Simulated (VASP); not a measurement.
**Lattice of LaSb2Au across functionals and dispersion corrections**

Which functional gives the lattice of LaSb2Au as experiment finds it, and is a dearer one worth its cost? The levels: LDA, PBEsol, r2SCAN, r2SCAN + rVV10, vdW-DF-cx and r2SCAN + D4. The start is a cell from a database of measured crystal structures.

Method: LDA; plane waves and PAW (La, Sb, Au), in the first sound run; inputs show where later runs differ, in VASP 6.6.1.

This is a report of a sequence of runs, with most program output left out.

## 1. Starting point

Before any relaxation, the start is as follows. The structure is tetragonal, space group P4/nmm (No. 129). Conventional cell: a = 4.436 Å, b = 4.436 Å, c = 10.432 Å, α = 90.00°, β = 90.00°, γ = 90.00°. La has 8 Sb at 3.24 to 3.45 Å and 4 Au at 3.40 Å nearest. Nearest to Sb lie 4 Au at 2.84 Å and 4 La at 3.24 Å. Sb has 4 Sb at 3.14 Å and 4 La at 3.45 Å nearest. Nearest to Au lie 4 Sb at 2.84 Å and 4 Au at 3.14 Å and 4 La at 3.40 Å. Farther neighbours are not listed.

Coordinates:

```
La Sb Au
1.0
     4.43600    0.00000    0.00000
     0.00000    4.43600    0.00000
     0.00000    0.00000   10.43200
La Sb Au
2 4 2
Direct
  0.50000 0.00000 0.75315
  0.00000 0.50000 0.24685
  0.50000 0.00000 0.16940
  0.00000 0.50000 0.83060
  0.00000 0.00000 0.50000
  0.50000 0.50000 0.50000
  0.00000 0.00000 0.00000
  0.50000 0.50000 0.00000
```

## 2. Relaxation with LDA

The start need not lie at this functional's minimum. ISIF = 3 frees volume, shape and positions, and EDIFFG sets the threshold on forces and stress at which the search stops. LDA, the lowest rung, knows the local density alone.

Contents of INCAR:

```
SYSTEM = LaSb2Au
PREC = Accurate
ENCUT = 520
EDIFF = 1E-06
NELM = 100
ISMEAR = -1
SIGMA = 0.05
LREAL = .FALSE.
ALGO = Normal
GGA = CA
NBANDS = 40
LASPH = .TRUE.
LORBIT = 11
LWAVE = .FALSE.
LCHARG = .FALSE.
KPAR = 4
NCORE = 2
IBRION = 2
NSW = 60
ISIF = 3
EDIFFG = -0.01
```

Contents of POSCAR:

```
LaSb2Au
1.0
    4.4360000000      0.0000000000      0.0000000000
    0.0000000000      4.4360000000      0.0000000000
    0.0000000000      0.0000000000     10.4320000000
La Sb Au
2 4 2
Direct
    0.5000000000      0.0000000000      0.7531500000
    0.0000000000      0.5000000000      0.2468500000
    0.5000000000      0.0000000000      0.1694000000
    0.0000000000      0.5000000000      0.8306000000
    0.0000000000      0.0000000000      0.5000000000
    0.5000000000      0.5000000000      0.5000000000
    0.0000000000      0.0000000000      0.0000000000
    0.5000000000      0.5000000000      0.0000000000
```

Contents of KPOINTS:

```
Automatic mesh
0
Gamma
5 5 2
0 0 0
```

The projector-augmented-wave data sets are La, Sb and Au (PBE family, release 64).

On the command line:

```sh
> mpirun -np 8 vasp_std
```

The job ended after 1.8 min (8 MPI ranks of AMD EPYC 9R14 (Zen 4), shared host; peak memory 1.8 GiB).

The k-mesh is coarse for a metal. The PAW data sets were made with PBE, though LDA sets exist; this is a small mismatch. The run keeps the 16 symmetry operations of its start, so it cannot find a distortion of lower symmetry.

The steps of the relaxation:

| step | energy less that of the first step (eV) | largest force (eV/Å) | pressure (GPa) | volume (Å³) |
| --- | --- | --- | --- | --- |
| 1 | 0.0000 | 0.3267 | -2.11 | 205.28 |
| 2 | -0.0214 | 0.3630 | 2.20 | 195.41 |
| 3 | -0.0447 | 0.3501 | 0.27 | 199.45 |
| 4 | -0.0635 | 0.2181 | 0.20 | 199.23 |
| 5 | -0.0784 | 0.1066 | 0.04 | 198.70 |
| 6 | -0.0786 | 0.1142 | 0.06 | 198.77 |
| 7 | -0.0801 | 0.0643 | -0.15 | 199.08 |
| 8 | -0.0805 | 0.0345 | -0.30 | 199.30 |
| 9 | -0.0813 | 0.0238 | -0.20 | 199.00 |
| 10 | -0.0820 | 0.0025 | 0.03 | 198.31 |
| 11 | -0.0820 | 0.0029 | 0.03 | 198.32 |
| 12 | -0.0821 | 0.0103 | 0.00 | 198.33 |
| 13 | -0.0822 | 0.0133 | -0.02 | 198.34 |
| 14 | -0.0822 | 0.0081 | 0.01 | 198.27 |

| conventional cell, symmetrised | before | after | change |
| --- | --- | --- | --- |
| a (Å) | 4.436 | 4.437 | +0.0 % |
| b (Å) | 4.436 | 4.437 | +0.0 % |
| c (Å) | 10.432 | 10.072 | -3.5 % |
| volume (Å³/atom) | 25.66 | 24.78 | -3.4 % |

The atoms that moved most (Å, as changes of fractional coordinates times the final cell):

| atom | dx | dy | dz | length |
| --- | --- | --- | --- | --- |
| Sb4 | 0.000 | 0.000 | -0.050 | 0.050 |
| Sb3 | 0.000 | 0.000 | 0.050 | 0.050 |
| La2 | 0.000 | 0.000 | 0.048 | 0.048 |
| La1 | 0.000 | 0.000 | -0.048 | 0.048 |

The relaxed structure:

```
La Sb Au
1.0
     4.43693    0.00000    0.00000
     0.00000    4.43693    0.00000
     0.00000    0.00000   10.07167
La Sb Au
2 4 2
Direct
  0.50000 0.00000 0.74839
  0.00000 0.50000 0.25161
  0.50000 0.00000 0.17436
  0.00000 0.50000 0.82564
  0.00000 0.00000 0.50000
  0.50000 0.50000 0.50000
  0.00000 0.00000 0.00000
  0.50000 0.50000 0.00000
```

This step gave:

| Quantity | Value |
| --- | --- |
| electrons | 64 |
| bands | 40 |
| irreducible k points | 12 |
| symmetry operations | 16 |
| free energy (TOTEN) | -45.92 eV |
| energy at zero smearing | -45.91 eV |
| Fermi energy | 8.863 eV |
| pressure | 0.01264 GPa |
| metallic | yes |
| SCF cycles over all ionic steps | 101 |

It ends with a largest force of 0.008 eV/Å and a pressure of 0.01 GPa. The volume lies -3.4 % from that of the database's start, which holds the thermal and zero-point expansion of its experiment. LDA is known to overbind. The conventional cell has a = 4.437 and c = 10.072 Å.

## 3. Relaxation with PBEsol

This step: PBEsol; plane waves and PAW (La, Sb, Au) (VASP 6.6.1).

PBEsol restores the gradient expansion of exchange and is tuned for the cells of solids.

INCAR, as its differences from that of step 2:

```diff
@@ -9,3 +9,3 @@
 ALGO = Normal
-GGA = CA
+GGA = PS
 NBANDS = 40
```

POSCAR is that of step 2.

KPOINTS is that of step 2.

On the command line:

```sh
> mpirun -np 8 vasp_std
```

Wall time 2.2 min (8 MPI ranks); peak memory 2 GiB.

The PAW data sets were made with PBE, which is usual practice but a small mismatch for other functionals.

The steps of the relaxation:

| step | energy less that of the first step (eV) | largest force (eV/Å) | pressure (GPa) | volume (Å³) |
| --- | --- | --- | --- | --- |
| 1 | 0.0000 | 0.3703 | -0.54 | 205.28 |
| 2 | -0.0232 | 0.2783 | 0.36 | 202.74 |
| 3 | -0.0279 | 0.2215 | 0.95 | 201.11 |
| 4 | -0.0413 | 0.1734 | 0.53 | 201.74 |
| 5 | -0.0471 | 0.1074 | -0.02 | 202.58 |
| 6 | -0.0472 | 0.1143 | 0.03 | 202.50 |
| 7 | -0.0480 | 0.0962 | -0.02 | 202.57 |
| 8 | -0.0493 | 0.0430 | -0.17 | 202.78 |
| 9 | -0.0494 | 0.0230 | -0.23 | 202.85 |
| 10 | -0.0499 | 0.0195 | -0.09 | 202.44 |
| 11 | -0.0500 | 0.0205 | 0.04 | 202.07 |
| 12 | -0.0502 | 0.0159 | 0.04 | 202.05 |
| 13 | -0.0505 | 0.0028 | 0.03 | 201.99 |

| conventional cell, symmetrised | before | after | change |
| --- | --- | --- | --- |
| a (Å) | 4.436 | 4.463 | +0.6 % |
| b (Å) | 4.436 | 4.463 | +0.6 % |
| c (Å) | 10.432 | 10.142 | -2.8 % |
| volume (Å³/atom) | 25.66 | 25.25 | -1.6 % |

The atoms that moved most (Å, as changes of fractional coordinates times the final cell):

| atom | dx | dy | dz | length |
| --- | --- | --- | --- | --- |
| Sb4 | 0.000 | 0.000 | -0.050 | 0.050 |
| Sb3 | 0.000 | 0.000 | 0.050 | 0.050 |
| La2 | 0.000 | 0.000 | 0.048 | 0.048 |
| La1 | 0.000 | 0.000 | -0.048 | 0.048 |

The relaxed structure:

```xyz
8
Lattice="4.4627 0.0000 0.0000 0.0000 4.4627 0.0000 0.0000 0.0000 10.1422" Properties=species:S:1:pos:R:3 pbc="T T T"
La    2.2313    0.0000    7.5910
La    0.0000    2.2313    2.5511
Sb    2.2313    0.0000    1.7681
Sb    0.0000    2.2313    8.3741
Sb    0.0000    0.0000    5.0711
Sb    2.2313    2.2313    5.0711
Au    0.0000    0.0000    0.0000
Au    2.2313    2.2313    0.0000
```

Numbers from this step:

```
free energy (TOTEN)             : -43.20 eV
energy at zero smearing         : -43.19 eV
Fermi energy                    : 8.758 eV
pressure                        : 0.02978 GPa
SCF cycles over all ionic steps : 95
```

It ends at 25.25 Å³/atom, -1.6 % from the start, with 0.03 GPa left. The conventional cell has a = 4.463 and c = 10.142 Å.

## 4. Relaxation with r2SCAN

This step: r2SCAN; plane waves and PAW (La, Sb, Au) (VASP 6.6.1).

r2SCAN adds the kinetic-energy density, costs more than a GGA and is run with LASPH.

INCAR, as its differences from that of step 3:

```diff
@@ -9,5 +9,5 @@
 ALGO = Normal
-GGA = PS
+METAGGA = R2SCAN
+LASPH = .TRUE.
 NBANDS = 40
-LASPH = .TRUE.
 LORBIT = 11
```

POSCAR is that of step 3.

KPOINTS is that of step 3.

On the command line:

```sh
> mpirun -np 8 vasp_std
```

It took 10 min on 8 MPI ranks; peak memory 2.2 GiB; 80 min of CPU time.

Step by step:

| step | energy less that of the first step (eV) | largest force (eV/Å) | pressure (GPa) | volume (Å³) |
| --- | --- | --- | --- | --- |
| 1 | 0.0000 | 0.5472 | 2.80 | 205.28 |
| 2 | -0.0254 | 0.2513 | -2.37 | 218.87 |
| 3 | -0.0705 | 0.3669 | -0.24 | 212.66 |
| 4 | -0.0831 | 0.2711 | -0.17 | 212.40 |
| 5 | -0.0968 | 0.0120 | 0.07 | 211.70 |
| 6 | -0.0968 | 0.0209 | 0.07 | 211.72 |
| 7 | -0.0983 | 0.0098 | -0.09 | 212.14 |
| 8 | -0.0992 | 0.0345 | -0.30 | 212.76 |
| 9 | -0.0999 | 0.0315 | -0.22 | 212.55 |
| 10 | -0.1005 | 0.0281 | -0.13 | 212.33 |
| 11 | -0.1005 | 0.0226 | 0.06 | 211.88 |
| 12 | -0.1007 | 0.0248 | -0.02 | 212.09 |
| 13 | -0.1007 | 0.0255 | -0.03 | 212.07 |
| 14 | -0.1007 | 0.0270 | -0.01 | 212.05 |
| 15 | -0.1007 | 0.0217 | -0.01 | 212.04 |
| 16 | -0.1008 | 0.0122 | 0.02 | 212.00 |
| 17 | -0.1008 | 0.0150 | 0.07 | 211.92 |
| 18 | -0.1008 | 0.0065 | 0.04 | 211.97 |

| conventional cell, symmetrised | before | after | change |
| --- | --- | --- | --- |
| a (Å) | 4.436 | 4.467 | +0.7 % |
| b (Å) | 4.436 | 4.467 | +0.7 % |
| c (Å) | 10.432 | 10.624 | +1.8 % |
| volume (Å³/atom) | 25.66 | 26.50 | +3.3 % |

The atoms that moved most (Å, as changes of fractional coordinates times the final cell):

| atom | dx | dy | dz | length |
| --- | --- | --- | --- | --- |
| La1 | 0.000 | 0.000 | -0.091 | 0.091 |
| La2 | 0.000 | 0.000 | 0.091 | 0.091 |
| Sb4 | 0.000 | 0.000 | 0.020 | 0.020 |
| Sb3 | 0.000 | 0.000 | -0.020 | 0.020 |

The relaxed structure:

```
La Sb Au
1.0
     4.46681    0.00000    0.00000
     0.00000    4.46681    0.00000
     0.00000    0.00000   10.62385
La Sb Au
2 4 2
Direct
  0.50000 0.00000 0.74458
  0.00000 0.50000 0.25542
  0.50000 0.00000 0.16750
  0.00000 0.50000 0.83250
  0.00000 0.00000 0.50000
  0.50000 0.50000 0.50000
  0.00000 0.00000 0.00000
  0.50000 0.50000 0.00000
```

It ends at 26.50 Å³/atom, +3.3 % from the start, with 0.04 GPa left. The conventional cell has a = 4.467 and c = 10.624 Å.

## 5. Relaxation with r2SCAN + rVV10

This step: r2SCAN with rVV10; plane waves and PAW (La, Sb, Au) (VASP 6.6.1).

LUSE_VDW switches on a nonlocal correlation term for dispersion.

INCAR, as its differences from that of step 4:

```diff
@@ -10,2 +10,6 @@
 METAGGA = R2SCAN
+LUSE_VDW = .TRUE.
+IVDW_NL = 2
+BPARAM = 11.95
+CPARAM = 0.0093
 LASPH = .TRUE.
```

POSCAR is that of step 4.

KPOINTS is that of step 4.

On the command line:

```sh
> mpirun -np 8 vasp_std
```

The job ended after 25 min (8 MPI ranks; peak memory 3.7 GiB; 3 h of CPU time).

The steps of the relaxation:

| step | energy less that of the first step (eV) | largest force (eV/Å) | pressure (GPa) | volume (Å³) |
| --- | --- | --- | --- | --- |
| 1 | 0.0000 | 0.5253 | 1.90 | 205.28 |
| 2 | -0.0193 | 0.2596 | -1.78 | 214.45 |
| 3 | -0.0389 | 0.3663 | -0.33 | 210.55 |
| 4 | -0.0521 | 0.2593 | -0.22 | 210.11 |
| 5 | -0.0632 | 0.0265 | 0.07 | 209.13 |
| 6 | -0.0633 | 0.0254 | 0.06 | 209.19 |
| 7 | -0.0641 | 0.0037 | -0.07 | 209.50 |
| 8 | -0.0647 | 0.0201 | -0.22 | 209.86 |
| 9 | -0.0652 | 0.0206 | -0.15 | 209.68 |
| 10 | -0.0655 | 0.0216 | -0.07 | 209.49 |
| 11 | -0.0657 | 0.0244 | 0.08 | 209.10 |
| 12 | -0.0657 | 0.0231 | 0.02 | 209.24 |
| 13 | -0.0657 | 0.0234 | 0.03 | 209.22 |
| 14 | -0.0657 | 0.0232 | 0.03 | 209.26 |
| 15 | -0.0659 | 0.0220 | -0.01 | 209.38 |
| 16 | -0.0659 | 0.0218 | -0.02 | 209.43 |
| 17 | -0.0659 | 0.0146 | 0.00 | 209.38 |
| 18 | -0.0659 | 0.0049 | 0.04 | 209.31 |

| conventional cell, symmetrised | before | after | change |
| --- | --- | --- | --- |
| a (Å) | 4.436 | 4.456 | +0.4 % |
| b (Å) | 4.436 | 4.456 | +0.4 % |
| c (Å) | 10.432 | 10.542 | +1.1 % |
| volume (Å³/atom) | 25.66 | 26.16 | +2.0 % |

The atoms that moved most (Å, as changes of fractional coordinates times the final cell):

| atom | dx | dy | dz | length |
| --- | --- | --- | --- | --- |
| La2 | 0.000 | 0.000 | 0.085 | 0.085 |
| La1 | 0.000 | 0.000 | -0.085 | 0.085 |
| Sb4 | 0.000 | 0.000 | 0.006 | 0.006 |
| Sb3 | 0.000 | 0.000 | -0.006 | 0.006 |

The relaxed structure:

```cif
data_structure
_symmetry_space_group_name_H-M 'P 1'
_symmetry_Int_Tables_number 1
_cell_length_a 4.4559
_cell_length_b 4.4559
_cell_length_c 10.5418
_cell_angle_alpha 90.000
_cell_angle_beta 90.000
_cell_angle_gamma 90.000
_cell_volume 209.31
loop_
_atom_site_label
_atom_site_type_symbol
_atom_site_fract_x
_atom_site_fract_y
_atom_site_fract_z
_atom_site_occupancy
La1 La 0.50000 0.00000 0.74507 1
La2 La 0.00000 0.50000 0.25493 1
Sb3 Sb 0.50000 0.00000 0.16882 1
Sb4 Sb 0.00000 0.50000 0.83118 1
Sb5 Sb 0.00000 0.00000 0.50000 1
Sb6 Sb 0.50000 0.50000 0.50000 1
Au7 Au 0.00000 0.00000 0.00000 1
Au8 Au 0.50000 0.50000 0.00000 1
```

It ends at 26.16 Å³/atom, +2.0 % from the start, with 0.04 GPa left. The conventional cell has a = 4.456 and c = 10.542 Å. Against plain r2SCAN, the dispersion term moves a by -0.2 % and c by -0.8 %.

## 6. Relaxation with vdW-DF-cx

This step: vdW-DF-cx; plane waves and PAW (La, Sb, Au) (VASP 6.6.1).

vdW-DF-cx takes its exchange from the same plasmon model as its correlation.

INCAR, as its differences from that of step 5:

```diff
@@ -9,7 +9,5 @@
 ALGO = Normal
-METAGGA = R2SCAN
+GGA = CX
+AGGAC = 0
 LUSE_VDW = .TRUE.
-IVDW_NL = 2
-BPARAM = 11.95
-CPARAM = 0.0093
 LASPH = .TRUE.
```

POSCAR is that of step 5.

KPOINTS is that of step 5.

On the command line:

```sh
> mpirun -np 8 vasp_std
```

Run time: 9.9 min. Hardware: 8 MPI ranks; peak memory 4.2 GiB; 79 min of CPU time.

It ends at 25.45 Å³/atom, -0.8 % from the start, with 0.02 GPa left. The conventional cell has a = 4.485 and c = 10.123 Å.

## 7. Relaxation with r2SCAN + D4

This step: r2SCAN with D4; plane waves and PAW (La, Sb, Au) (VASP 6.6.1).

A dispersion term adds the long-range attraction that semilocal functionals lack. D4 lets the coefficients depend on atomic charges too.

INCAR, as its differences from that of step 6:

```diff
@@ -9,5 +9,8 @@
 ALGO = Normal
-GGA = CX
-AGGAC = 0
-LUSE_VDW = .TRUE.
+METAGGA = R2SCAN
+IVDW = 13
+VDW_S6 = 1
+VDW_S8 = 0.6018749
+VDW_A1 = 0.51559235
+VDW_A2 = 5.77342911
 LASPH = .TRUE.
```

POSCAR is that of step 6.

KPOINTS is that of step 6.

On the command line:

```sh
> mpirun -np 8 vasp_std
```

It took 8.6 min on 8 MPI ranks; peak memory 2.2 GiB; 68 min of CPU time.

It ends at 26.16 Å³/atom, +1.9 % from the start, with -0.03 GPa left. The conventional cell has a = 4.456 and c = 10.542 Å. Against plain r2SCAN, the dispersion term moves a by -0.3 % and c by -0.8 %.

## 8. The cells as a table

This step: relaxed cells at several levels; plane waves and PAW (VASP 6.6.1).

This step runs nothing: it gathers the runs above.

Lengths are those of the conventional cell; cost is the wall time of each run, as given at its step, times its ranks, without the set-up around it. Results by level, by row:

| level | volume (Å³/atom) | change from the start (%) | a (Å) | c (Å) | cost (core minutes) |
| --- | --- | --- | --- | --- | --- |
| LDA | 24.78 | -3.4 | 4.437 | 10.07 | 14.1 |
| PBEsol | 25.25 | -1.6 | 4.463 | 10.14 | 17.6 |
| r2SCAN | 26.5 | 3.3 | 4.467 | 10.62 | 80.4 |
| r2SCAN + rVV10 | 26.16 | 2 | 4.456 | 10.54 | 202 |
| vdW-DF-cx | 25.45 | -0.8 | 4.485 | 10.12 | 78.9 |
| r2SCAN + D4 | 26.16 | 1.9 | 4.456 | 10.54 | 68.5 |

## 9. What came out

```yaml
volume_lda: 24.78 Å³/atom
volume_pbesol: 25.25 Å³/atom
volume_r2scan: 26.50 Å³/atom
volume_r2scan_rvv10: 26.16 Å³/atom
volume_vdw_df_cx: 25.45 Å³/atom
volume_r2scan_d4: 26.16 Å³/atom
```

What this shows: For LaSb2Au the levels give volumes between 24.78 Å³/atom (LDA) and 26.50 Å³/atom (r2SCAN), a spread of 6.9 %, while the cost of the finished runs spans a factor of 14. Against the volume of the start, a cell from experiment, vdW-DF-cx comes nearest (-0.8 %) and LDA lies farthest (-3.4 %); thermal expansion is in that cell alone. Within 2 % of it: PBEsol, r2SCAN + rVV10, vdW-DF-cx and r2SCAN + D4. The costs hold the number of ionic steps as well as the price of the functional. Against the listed lengths the levels give a from under 0.05 % to +1.1 % and c from -3.5 % to +1.8 %. Adding rVV10 to r2SCAN changes the volume by -1.3 % (a by -0.2 % and c by -0.8 %). Adding D4 to r2SCAN changes the volume by -1.3 % (a by -0.3 % and c by -0.8 %). Within 0.02 Å all end in space group P4/nmm; the runs can't lower the symmetry of the start. The k-sampling is coarse for a metal, so the Fermi level, pressures and the shape of the cell carry errors. Spin-orbit coupling is left out. Each is a single relaxation on the plane waves of the start cell, so larger changes of volume carry a basis-set error that was not tested here. Zero-point and thermal expansion are not included.

[Lines on the potential files, build, host, timing and source positions are cut from VASP's logs without a mark.]

[Logs are printed without paths, hosts, clocks, repeated set-up lines and the standing remarks that a program may print on its own settings, such as how far it seeks lower states.]

[Hosts, paths, dates, database ids (printed as entryN), source tags and the programs' standing remarks are cut or masked in the printed files.]

[A measured line is paired with the nearest computed mode of its activity, which favours agreement.]

[In band tables of VASP the shares of atoms and orbitals are scaled to a sum of 1 inside the atoms' spheres.]
